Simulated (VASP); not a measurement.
# LaRu2 (Fd-3m) in VASP: single point with r2SCAN

Aim: the single point of LaRu2 with r2SCAN.

Program: VASP 6.6.1. These are calculated values, not measurements. Logs are shortened: lines on timing, memory, paths and dates and some standing lists are left out, and cuts for length are marked.

## Step 1: The cell of the first run

It takes space group Fd-3m (No. 227, cubic). Conventional cell: a = 7.634 Å, b = 7.634 Å, c = 7.634 Å, α = 90.00°, β = 90.00°, γ = 90.00°. Within 3.6 Å of Ru (site symmetry -3m) lie 6 Ru at 2.70 Å and 6 La at 3.16 Å. La (site symmetry -43m) has 12 Ru at 3.16 Å and 4 La at 3.31 Å within 4.2 Å.

## Step 2: Single point, r2SCAN

File POSCAR:

```
LaRu2
1.0
    0.0000000000      3.8169144100      3.8169144100
    3.8169144100      0.0000000000      3.8169144100
    3.8169144100      3.8169144100      0.0000000000
Ru La
4 2
Direct
    0.6250000000      0.6250000000      0.6250000000
    0.1250000000      0.6250000000      0.6250000000
    0.6250000000      0.6250000000      0.1250000000
    0.6250000000      0.1250000000      0.6250000000
    0.0000000000      0.0000000000      0.0000000000
    0.2500000000      0.2500000000      0.2500000000
```

File INCAR.step1:

```
PREC = Accurate ; ENCUT = 520
ISMEAR = -1 ; SIGMA = 0.1
LREAL = False ; LASPH = True
NELM = 80 ; NBANDS = 48
GGA = PE ; ALGO = Normal
EDIFF = 1E-4 ; LWAVE = True
LCHARG = False
```

File INCAR.step2:

```
PREC = Accurate ; ENCUT = 520
EDIFF = 1E-6 ; ISMEAR = -1
SIGMA = 0.1 ; LREAL = False
LASPH = True ; NELM = 80
ALGO = Normal ; ISIF = 2
LWAVE = False ; LCHARG = False
METAGGA = R2SCAN ; LMIXTAU = True
NBANDS = 48 ; ISTART = 1
```

File KPOINTS:

```
Automatic mesh
0
Gamma
  8 8 8
```

Potentials or basis: VASP PAW PBE potentials, release 64 (Ru_pv, La).

Started as:

```console
$ cat potpaw_PBE.64/Ru_pv/POTCAR potpaw_PBE.64/La/POTCAR > POTCAR
$ cp INCAR.step1 INCAR
$ mpirun -np 1 vasp_std > vasp.out
$ cp INCAR.step2 INCAR
$ mpirun -np 1 vasp_std > vasp.out
```

OUTCAR:

```text
PREC = Accurate
   ENCUT = 520
   EDIFF = 1E-6
   ISMEAR = -1
   LREAL = False
   LASPH = True
   NELM = 80
   ISIF = 2
   METAGGA = R2SCAN
   ISTART = 1

 ion  position               nearest neighbor table
   1  0.625  0.625  0.625-   2 2.70   3 2.70   4 2.70   3 2.70   4 2.70   2 2.70   6 3.16   5 3.16
                             6 3.16   5 3.16   6 3.16   5 3.16
   2  0.125  0.625  0.625-   1 2.70   3 2.70   4 2.70   1 2.70   3 2.70   4 2.70   5 3.16   6 3.16
                             5 3.16   6 3.16   6 3.16   5 3.16
   3  0.625  0.625  0.125-   1 2.70   1 2.70   2 2.70   4 2.70   4 2.70   2 2.70   6 3.16   5 3.16
                             6 3.16   5 3.16   6 3.16   5 3.16
   4  0.625  0.125  0.625-   1 2.70   3 2.70   1 2.70   2 2.70   3 2.70   2 2.70   6 3.16   5 3.16
                             6 3.16   5 3.16   6 3.16   5 3.16
   5  0.000  0.000  0.000-   3 3.16   4 3.16   2 3.16   3 3.16   2 3.16   4 3.16   1 3.16   1 3.16
                             1 3.16   3 3.16   2 3.16   4 3.16   6 3.31   6 3.31   6 3.31   6 3.31
   6  0.250  0.250  0.250-   2 3.16   4 3.16   2 3.16   3 3.16   3 3.16   4 3.16   1 3.16   1 3.16
                             1 3.16   3 3.16   4 3.16   2 3.16   5 3.31   5 3.31   5 3.31   5 3.31

  LATTYP: Found a face centered cubic cell.
 ALAT       =     7.6338288200

  Lattice vectors:

 A1 = (   0.0000000000,   3.8169144100,   3.8169144100)
 A2 = (   3.8169144100,   0.0000000000,   3.8169144100)
 A3 = (   3.8169144100,   3.8169144100,   0.0000000000)

Analysis of symmetry for initial positions (statically):
=====================================================================
 Subroutine PRICEL returns:
 Original cell was already a primitive cell.

 Routine SETGRP: Setting up the symmetry group for a
 face centered cubic supercell.

 Subroutine GETGRP returns: Found 48 space group operations
 (whereof 24 operations were pure point group operations)
 out of a pool of 48 trial point group operations.

The static configuration has the point symmetry T_d .
 The point group associated with its full space group is O_h .

Analysis of symmetry for dynamics (positions and initial velocities):
=====================================================================
 Subroutine PRICEL returns:
 Original cell was already a primitive cell.

 Routine SETGRP: Setting up the symmetry group for a
 face centered cubic supercell.

 Subroutine GETGRP returns: Found 48 space group operations
 (whereof 24 operations were pure point group operations)
 out of a pool of 48 trial point group operations.

The dynamic configuration has the point symmetry T_d .
 The point group associated with its full space group is O_h .

 Subroutine INISYM returns: Found 48 space group operations
 (whereof 24 operations are pure point group operations),
 and found     1 'primitive' translations

----------------------------------------------------------------------------------------

                                     Primitive cell

  volume of cell :     111.2160

  direct lattice vectors                    reciprocal lattice vectors
     0.000000000  3.816914410  3.816914410    -0.130995864  0.130995864  0.130995864
     3.816914410  0.000000000  3.816914410     0.130995864 -0.130995864  0.130995864
     3.816914410  3.816914410  0.000000000     0.130995864  0.130995864 -0.130995864

  length of vectors
     5.397932125  5.397932125  5.397932125     0.226891492  0.226891492  0.226891492

  position of ions in fractional coordinates (direct lattice)
     0.625000000  0.625000000  0.625000000
     0.125000000  0.625000000  0.625000000
     0.625000000  0.625000000  0.125000000
     0.625000000  0.125000000  0.625000000
     0.000000000  0.000000000  0.000000000
     0.250000000  0.250000000  0.250000000

  ion indices of the primitive-cell ions
   primitive index   ion index
                 1           1
                 2           2
                 3           3
                 4           4
                 5           5
                 6           6

----------------------------------------------------------------------------------------

 KPOINTS: Automatic mesh

Automatic generation of k-mesh.
 Grid dimensions read from file:
 generate k-points for:    8    8    8

 Generating k-lattice:

  Cartesian coordinates                     Fractional coordinates (reciprocal lattice)
    -0.016374483  0.016374483  0.016374483     0.125000000  0.000000000  0.000000000
     0.016374483 -0.016374483  0.016374483     0.000000000  0.125000000  0.000000000
     0.016374483  0.016374483 -0.016374483     0.000000000  0.000000000  0.125000000

  Length of vectors
     0.028361436  0.028361436  0.028361436

  Shift w.r.t. Gamma in fractional coordinates (k-lattice)
     0.000000000  0.000000000  0.000000000

 Subroutine IBZKPT returns following result:
 ===========================================

 Found     29 irreducible k-points:

 Following reciprocal coordinates:
            Coordinates               Weight
  0.000000  0.000000  0.000000      1.000000
  0.125000  0.000000  0.000000      8.000000
  0.250000  0.000000  0.000000      8.000000
  0.375000  0.000000  0.000000      8.000000
  0.500000  0.000000  0.000000      4.000000
  0.125000  0.125000  0.000000      6.000000
[... 16 lines left out ...]
  0.500000  0.250000  0.125000     48.000000
 -0.375000  0.250000  0.125000     24.000000
 [... further k-points ...]
   k-points           NKPTS =     29   k-points in BZ     NKDIM =     29   number of bands    NBANDS=     48
   number of dos      NEDOS =    301   number of ions     NIONS =      6
   total plane-waves  NPLWV =  64000
   dimension x,y,z NGX =    40 NGY =   40 NGZ =   40
   dimension x,y,z NGXF=    80 NGYF=   80 NGZF=   80
   ions per type =               4   2
   NGX,Y,Z   is equivalent  to a cutoff of  12.32, 12.32, 12.32 a.u.
   NGXF,Y,Z  is equivalent  to a cutoff of  24.64, 24.64, 24.64 a.u.
 SYSTEM =  unknown system
   PREC   = accura    normal or accurate (medium, high low for compatibility)
   ISTART =      1    job   : 0-new  1-cont  2-samecut
   ICHARG =      0    charge: 1-file 2-atom 10-const
   ISPIN  =      1    spin polarized calculation?
   LNONCOLLINEAR =      F non collinear calculations
   LSORBIT =      F    spin-orbit coupling
   LASPH  =      T    aspherical Exc in radial PAW
   ENCUT  =  520.0 eV  38.22 Ry    6.18 a.u.  10.04 10.04 10.04*2*pi/ulx,y,z
   NELM   =     80;   NELMIN=  2; NELMDL=  0     # of ELM steps
   EDIFF  = 0.1E-05   stopping-criterion for ELM
   LREAL  =      F    real-space projection
[... 7 lines left out ...]
   TEBEG  =    0.0;   TEEND  =   0.0 temperature during run
   PSTRESS=    0.0 pullay stress
   NELECT =      78.0000    total number of electrons
   NUPDOWN=      -1.0000    fix difference up-down
   EMIN   =  10.00;   EMAX   =-10.00  energy-range for DOS
   EFERMI =   0.00;   METHOD = LEGACY
   ISMEAR =    -1;   SIGMA  =   0.10  broadening in eV -4-tet -1-fermi 0-gaus
   EFERMI_NEDOS =   21; number of points for ismear=-14 and -15
   IALGO  =     38    algorithm
   IMIX   =      4    mixing-type and parameters
     AMIX     =   0.40;   BMIX     =  1.00
     AMIX_MAG =   1.60;   BMIX_MAG =  1.00
  volume/ion in A,a.u.               =      18.54       125.09
  Fermi-wavevector in a.u.,A,eV,Ry     =   1.454512  2.748629 28.784552  2.115605
  Thomas-Fermi vector in A             =   2.571654
   LORBIT       =      0    0 simple, 1 ext, 2 COOP (PROOUT), +10 PAW based schemes
   METAGGA = R2SCAN    functional components
   LHFCALC =     F    Hartree Fock is set to
   AEXX    =    0.0000 exact exchange contribution
   IVDW    =     0    specifies the selected vdW correction
   LEPSILON=     F    determine dielectric tensor
   LRPA    =     F    only Hartree local field effects (RPA)
 non-spin polarized calculation
  energy-cutoff  :      520.00
  volume of cell :      111.22
 maximum number of plane-waves:      3028
   NGX = 21   NGY = 21   NGZ = 21

 number of electron      78.0000004 magnetization

 Free energy of the ion-electron system (eV)
  ---------------------------------------------------
  ext. energy  EPLUGINS =         0.00000000
  ---------------------------------------------------
  free energy    TOTEN  =      -161.98573827 eV

  energy without entropy =     -161.74629392  energy(sigma->0) =     -161.86601609

 E-fermi :  11.1922     XC(G=0): -13.3690

 val. band max:       11.1865561370   @ k =   0.3750   0.3750   0.0000
 cond. band min:      11.1986785321   @ k =   0.1250   0.1250   0.0000
 fundamental gap:      0.0121223951
 Fermi energy:        11.1922186655

 k-point     1 :       0.0000    0.0000    0.0000
  band No.  band energies     occupation
      1     -33.0318      2.00000
      2     -32.5234      2.00000
      3     -32.5234      2.00000
      4     -32.5234      2.00000
      5     -32.3428      2.00000
      6     -32.3428      2.00000
[... 40 lines left out ...]
     47      13.7642      0.00000
     48      14.3690      0.00000

 k-point     2 :       0.1250    0.0000    0.0000
  band No.  band energies     occupation
      1     -33.0105      2.00000
      2     -32.5197      2.00000
      3     -32.5137      2.00000
      4     -32.5137      2.00000
      5     -32.3379      2.00000
      6     -32.3379      2.00000
[... 40 lines left out ...]
     47      13.8520      0.00000
     48      14.2396      0.00000

 k-point     3 :       0.2500    0.0000    0.0000
  band No.  band energies     occupation
      1     -32.9551      2.00000
      2     -32.5061      2.00000
      3     -32.4904      2.00000
      4     -32.4904      2.00000
      5     -32.3197      2.00000
      6     -32.3197      2.00000
[... 40 lines left out ...]
     47      13.7635      0.00000
     48      14.4210      0.00000

 k-point     4 :       0.3750    0.0000    0.0000
  band No.  band energies     occupation
      1     -32.8927      2.00000
      2     -32.4760      2.00000
      3     -32.4682      2.00000
      4     -32.4682      2.00000
      5     -32.2807      2.00000
      6     -32.2807      2.00000
[... 958 lines left out ...]
     47      13.8466      0.00000
     48      14.2071      0.00000

 k-point    23 :       0.5000    0.2500    0.1250
  band No.  band energies     occupation
      1     -32.8388      2.00000
      2     -32.5412      2.00000
      3     -32.4284      2.00000
      4     -32.4213      2.00000
      5     -32.3038      2.00000
      6     -32.2778      2.00000
[... 40 lines left out ...]
     47      13.9388      0.00000
     48      14.3956      0.00000

 k-point    24 :      -0.3750    0.2500    0.1250
  band No.  band energies     occupation
      1     -32.8061      2.00000
      2     -32.5445      2.00000
      3     -32.4180      2.00000
      4     -32.4075      2.00000
      5     -32.3197      2.00000
      6     -32.2482      2.00000
[... 40 lines left out ...]
     47      14.1974      0.00000
     48      14.3491      0.00000

 [... further k-points ...]

------------------------ aborting loop because EDIFF is reached ----------------------------------------

  FORCE on cell =-STRESS in cart. coord.  units (eV):
  Direction    XX          YY          ZZ          XY          YZ          ZX
  --------------------------------------------------------------------------------------
  -------------------------------------------------------------------------------------
  Total        2.0297943      2.0297943      2.0297943      0.0000000     -0.0000000      0.0000000
  in kB       29.2412108     29.2412108     29.2412108      0.0000000     -0.0000000      0.0000000
  external PRESSURE =      29.2412108 kB  Pullay stress =       0.0000000 kB

 VOLUME and BASIS-vectors are now :
 -----------------------------------------------------------------------------
  energy-cutoff  :      520.00
  volume of cell :      111.22
      direct lattice vectors                 reciprocal lattice vectors
     0.000000000  3.816914410  3.816914410    -0.130995864  0.130995864  0.130995864
     3.816914410  0.000000000  3.816914410     0.130995864 -0.130995864  0.130995864
     3.816914410  3.816914410  0.000000000     0.130995864  0.130995864 -0.130995864

 POSITION                                       TOTAL-FORCE (eV/Angst)
 -----------------------------------------------------------------------------------
      4.77114      4.77114      4.77114        -0.000000      0.000000     -0.000000
      4.77114      2.86269      2.86269        -0.000000      0.000000     -0.000000
      2.86269      2.86269      4.77114        -0.000000      0.000000     -0.000000
      2.86269      4.77114      2.86269        -0.000000      0.000000     -0.000000
      0.00000      0.00000      0.00000         0.000000      0.000000      0.000000
      1.90846      1.90846      1.90846        -0.000000     -0.000000     -0.000000
 -----------------------------------------------------------------------------------
    total drift:                                0.000000      0.000000      0.000000

  FREE ENERGIE OF THE ION-ELECTRON SYSTEM (eV)
  ---------------------------------------------------
  free  energy   TOTEN  =      -161.9857382716 eV

  energy  without entropy=     -161.7462939168  energy(sigma->0) =     -161.86601609
```

Run time: 7.7 min. Hardware: 1 thread of AMD EPYC 9R45 (Zen 5), shared host; peak memory 0.32 GiB.

What came out:

```yaml
Free_energy: -161.9857 eV
Pressure: 2.9 GPa
Band_gap_on_the_k_mesh: zero (bands 39 and 40 overlap by 0.68 eV)
```

Caveat: the PAW data sets were made with another functional, which shifts forces and pressure a little; spin-orbit coupling is left out, which moves the levels of the heavy elements.
